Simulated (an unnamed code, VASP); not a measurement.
# AlRu in two plane-wave programs, part 2 of 2

Wanted: the spread between two codes on one cell, functional and k mesh. The cell is taken from a series of runs on this material, whose earlier steps may have relaxed, scaled, displaced or heated it; both programs get it as it stands.

VASP 6.6.1 and the unnamed code.

So far: The starting structure; VASP: zone-centre phonons, PBEsol.

### Step 3. The unnamed code: zone-centre phonons, PBEsol

Level of this step: the unnamed code beside VASP: Kohn-Sham DFT, plane waves, PBEsol (unnamed code).

The unnamed code runs on its PAW soft_1 files.

The same cell, functional, mesh and smearing now go to the unnamed code, which takes its cutoff from its data sets.

File input.yaml:

```yaml
crystal:
  lattice:
    - [3.0057665122, 0.0, 0.0]
    - [0.0, 3.0057665122, 0.0]
    - [0.0, 0.0, 2.9483480308]
  atoms:
    - { symbol: Al, position: [0.0, 0.0, 0.0] }
    - { symbol: Ru, position: [0.5, 0.5, 0.5] }
kpoints:
  mp_grid: { grid: [16, 16, 16] }
hamiltonian:
  xc: pbesol
  pseudopotentials: { kind: paw, paw: { folder: soft_1 }, xc_functional: pbe }
scf:
  occupations: { method: methfessel_paxton, width: 0.2 }
output:
  eigenvalues: true
phonons:
  method: dfpt
```

On the command line:

```console
dft run input.yaml --threads 4 --pin off --max-ram 10240MiB --backend cpu --events-out ev --progress --plain --runs-dir out
```

Numbers of over 12 decimals in the logs are rounded to 6 here.

What it wrote:

```text
zone centre: on kpoints.mp_grid the ground state, and the responses unless they are solved on pairs of k-points, stand on 729 of the mesh's 4096 k-points, reduced under 8 symmetry operations, with k and −k counted as one. Each operation leaves every solved displacement unchanged or reverses it
Engine: dft, aarch64-unknown-linux-gnu
Pseudopotentials: kind: paw
Pseudopotential: Al, paw, valence charge 3, recommended cutoff 420 eV (normal), soft_1/Al.paw
Pseudopotential: Ru, paw, valence charge 16, recommended cutoff 420 eV (normal), soft_1/Ru.paw
Functional definition: PBEsol
  exchange = pbesol_x
  correlation = pbesol_c
Crystal: 2 atoms, lattice volume = 26.637 Å³
Basis set: ecut = 420 eV, 497 PW (Γ), exchange–correlation on 48×48×40 points (8 copies of the dense FFT grid, shifted against one another)
Bands: 14, of which v1, the nominal top of the filled ones, is band 10 counted from 1 (9 counted from 0)
Symmetry: 16 space group operations
k-points: 729 of 4096 (irreducible under 8 space group operations)
Non-local potential: Al, projectors of the file, l = 0: 2, l = 1: 2, l = 2: 1
Non-local potential: Ru, projectors of the file, l = 0: 3, l = 1: 2, l = 2: 2, l = 3: 1
PAW form: soft (Blöchl's): semilocal exchange-correlation on the pseudo side does not see the compensation charge
PAW frozen core: Al, regenerated for the run's functional, and the local potential with it (the file was generated under x = pbe(κ = 0.804, μ = 0.219515), c = pbe(β = 0.066725))
PAW frozen core: Ru, regenerated for the run's functional, and the local potential with it (the file was generated under x = pbe(κ = 0.804, μ = 0.219515), c = pbe(β = 0.066725))
PAW one-centre angular grid: Al, 110 points (default); XC on 64 Gauss nodes
PAW one-centre angular grid: Ru, 590 points (default); XC on 64 Gauss nodes
Initial density: superposition of atomic densities (chi_scale 0.1, normalization cell, long waves kept (reshape's long-wave potential 0.00 eV rms))
Initial wavefunctions: pseudopotential atomic-orbital guess
Functional: x = pbesol(κ = 0.804, μ = 0.123457), c = pbesol(β = 0.046)
SCF iter   1: F=—  HF=-6343.375024 eV  |F-HF|=—  |Δ(HF+E_count)|=         —  Δρ=1.16e-1  dr2=4.28e0  ethr=3.10e-3  ⟨swp⟩=4.8  Hψ=48335  notcnv=0
preconditioner: auto → none  [metal: Δε(μ)=0.006 eV  Ē_g=8.806 eV  σ=0.200 eV  W_gap=0.02  n_scr=6 (ndim 8)  ℏωp=23.9 eV  f_vac=0.000  D(μ)=1.42/eV (n_scr^D=18)  sad-step TF]
SCF iter   2: F=—  HF=-6342.712856 eV  |F-HF|=—  |Δ(HF+E_count)|=   6.62e-1  S|Δr|=    0.00e0  Δρ=6.91e-2  dr2=1.59e0  ethr=3.10e-3  ⟨swp⟩=3.0  Hψ=23750  notcnv=0  defer=56
SCF iter   3: F=—  HF=-6342.344525 eV  |F-HF|=—  |Δ(HF+E_count)|=   3.68e-1  S|Δr|=    0.00e0  Δρ=3.81e-3  dr2=3.65e-3  ethr=3.10e-3  ⟨swp⟩=2.2  Hψ=17310  notcnv=0  defer=56
SCF iter   4: F=—  HF=-6342.343988 eV  |F-HF|=—  |Δ(HF+E_count)|=   5.37e-4  S|Δr|=    0.00e0  Δρ=4.83e-4  dr2=1.35e-5  ethr=1.92e-5  ⟨swp⟩=1.6  Hψ=17182  notcnv=0  defer=56
SCF iter   5: F=—  HF=-6342.344000 eV  |F-HF|=—  |Δ(HF+E_count)|=   1.20e-5  S|Δr|=    0.00e0  Δρ=1.52e-4  dr2=4.76e-6  ethr=7.10e-8  ⟨swp⟩=2.0  Hψ=17059  notcnv=0  defer=56
SCF iter   6: F=—  HF=-6342.343998 eV  |F-HF|=—  |Δ(HF+E_count)|=   1.71e-6  S|Δr|=    0.00e0  Δρ=3.18e-5  dr2=1.73e-7  ethr=2.50e-8  ⟨swp⟩=2.9  Hψ=17207  notcnv=0  defer=56
SCF iter   7: F=—  HF=-6342.343997 eV  |F-HF|=—  |Δ(HF+E_count)|=   1.42e-6  S|Δr|=    0.00e0  Δρ=5.78e-6  dr2=6.28e-9  ethr=9.11e-10  ⟨swp⟩=2.7  Hψ=17444  notcnv=0  defer=56
SCF iter   8: F=—  HF=-6342.343997 eV  |F-HF|=—  |Δ(HF+E_count)|=   1.98e-9  S|Δr|=    0.00e0  Δρ=4.13e-7  dr2=3.44e-11  ethr=3.31e-11  ⟨swp⟩=2.3  Hψ=13921  notcnv=0  defer=56
SCF iter   9: F=-6342.343997 eV  HF=-6342.343997 eV  |F-HF|=0.00e0  |Δ(HF+E_count)|=  1.64e-11  S|Δr|=    0.00e0  Δρ=5.00e-8  dr2=2.84e-13  ethr=1.00e-12  ⟨swp⟩=5.5  Hψ=39358  notcnv=0
SCF 1 converged in 9 iterations: F = -6342.343997 eV  dr2 = 2.84e-13
  greatest PAW one-centre occupation: 1.000 electrons in one spin orbital (limit 2), on the Ru atom at site 1 (counted from 0), in its partial waves of l = 0
DFPT response loops at Γ: preconditioner auto → Kerker (q_TF=auto, 2.579 Å⁻¹) (partly filled bands, converged f_vac=0.000); β = 1.00, the filter's whole step (`scf.mixing.beta` (0.50) is not read by the response loops under this deck's `scf.mixing.preconditioner`; to damp them name `kerker` or `kerker_dos`, under which they read `scf.mixing.beta`, and type it under 1.00, their step now; both keys bind the ground state too); Broyden in place of MSR1
SCF converged after 9 iterations
Stability not checked: this state was not tested for a lower state beside it, because cold or Methfessel-Paxton smearing, or corrected tetrahedra, fill the levels in a way that the test cannot read (fill_not_monotonic; see scf.lower_state_search)
Free energy (F): -6342.343997 eV
Harris-Foulkes:  -6342.343997 eV  (|F-HF|=0.00e0)
Internal energy: -6342.342636 eV  (E = F + TS)
E sigma→0 (E₀):  -6342.343657 eV
Entropy (-TS):   -0.001361 eV (-0.681 meV/atom)
Fermi energy:    15.996080 eV
--- Per-component energies (eV) ---
  E_band       = -122.149329
  E_kinetic    = 488.146079
  E_local      = -1807.909200  (includes V_loc(G=0)·N_el)
  E_nonlocal   = 427.431496
  E_hartree    = 654.628512
  E_xc         = -208.261920
  E_vxc        = -246.148481  (∫ρ·V_xc dr)
  E_paw        = -3898.574616  (= ΣΔE_a)
  E_vpaw       = -292.926907  (= ΣTr[D̂ρ^β])
  E_aug_tail   = 0.000646  (compensation charges beyond the density's cutoff)
  E_ewald      = -1998.076068
  E_core_change = 0.272436  (= ΣΔE_core)
  E_smearing   = -0.001361  (= −TS)
  E_closure    = -0.000000  (closes the sum)
  Σ components = -6342.343997   (vs F -6342.343997, Δ=0.00e0)
--- Band table (eV; the first three rows and the last of 729) ---
  k-point 0: bands = [... 6 lower, 12.3615, 16.0912, 16.2164, 16.2164, 21.8732, 21.8732, 22.4699, 26.9071]
  k-point 1: bands = [... 6 lower, 12.3951, 16.1017, 16.1105, 16.1105, 22.0329, 22.0329, 22.0536, 26.8301]
  k-point 2: bands = [... 6 lower, 12.4791, 15.8331, 15.8331, 16.1316, 21.1365, 22.4727, 22.4727, 26.3639]
  k-point 728: bands = [... 6 lower, 11.3492, 17.5455, 17.6852, 18.6156, 20.0472, 20.0472, 20.1694, 24.4169]
--- Phonons (Γ-DFPT): 4 representative perturbations + reference, on 729 of 4096 k-points (Σ response iterations 12) ---
  k mesh reduced under 8 symmetry operations, with k and −k counted as one. Each operation leaves every solved displacement unchanged or reverses it
  ASR residual: 4.068e-5 → 0.000e0 eV/Å²; symmetrization residual: 4.518e-7 eV/Å²
  ASR residual per site (eV/Å²): 8.70e-6 4.07e-5
  Γ frequencies (cm⁻¹): 0.00 0.00 0.00 311.88 316.01 316.01
  non-analytic LO–TO correction: not included (Born effective charges unavailable; polar crystals: no LO–TO splitting at Γ)
```

It took 28 s on 4 threads of Arm Neoverse V1, shared host; peak memory 0.97 GiB.

The column dr2 measures how far the density is from self-consistency, as an energy; F and HF (Harris–Foulkes) agree once it is small.

### Step 4. Comparison

Known differences besides the potentials themselves: the data sets hold 19 valence electrons in the unnamed code (on its PAW soft_1 files) and 17 in VASP; the cutoff is 420 eV in the unnamed code and 500 eV in VASP; the unnamed code makes its cores anew for this functional, VASP keeps those of its PBE data sets. Total energies have different zeros and are not compared.

The two programs side by side:

```
                  quantity  unnamed  VASP  difference
     optical mode 1 (cm⁻¹)   311.9  313.4     -0.48 %
optical mode 2 to 3 (cm⁻¹)   316.0  317.6     -0.51 %
```

Modes are paired by rising frequency, not by their patterns, so a pair may set unlike modes beside each other; they are those without the splitting of longitudinal modes.

### Step 5. Summary of results

| Item | Value |
| --- | --- |
| r.m.s. difference of the optical zone-centre modes, each program's sorted by frequency (zone-centre phonons, PBEsol) | 1.6 cm⁻¹ |
| difference in optical mode 2 to 3 (zone-centre phonons, PBEsol) | -0.5 % |

In words: The r.m.s. difference of the optical zone-centre modes, each program's sorted by frequency is 1.6 cm⁻¹ (zone-centre phonons, PBEsol). The data sets hold unlike numbers of valence electrons (19 in the unnamed code and 17 in VASP), so part of the differences may come from the potentials. Among the rows given in per cent, the largest difference of the zone-centre phonons, PBEsol pair is in optical mode 2 to 3, -0.5 %. Such differences can come from data sets, numerical settings and the points named under the comparisons, not from the functional's error against experiment.

[Lines on the potential files, build, host, timing and source positions are cut from VASP's logs without a mark.]

[Logs are printed without paths, hosts, clocks, repeated set-up lines and the standing remarks that a program may print on its own settings, such as how far it seeks lower states.]

[Hosts, paths, dates, database ids (printed as entryN), source tags and the programs' standing remarks are cut or masked in the printed files.]

[VASP runs that did not converge can be left out without a line of their own.]
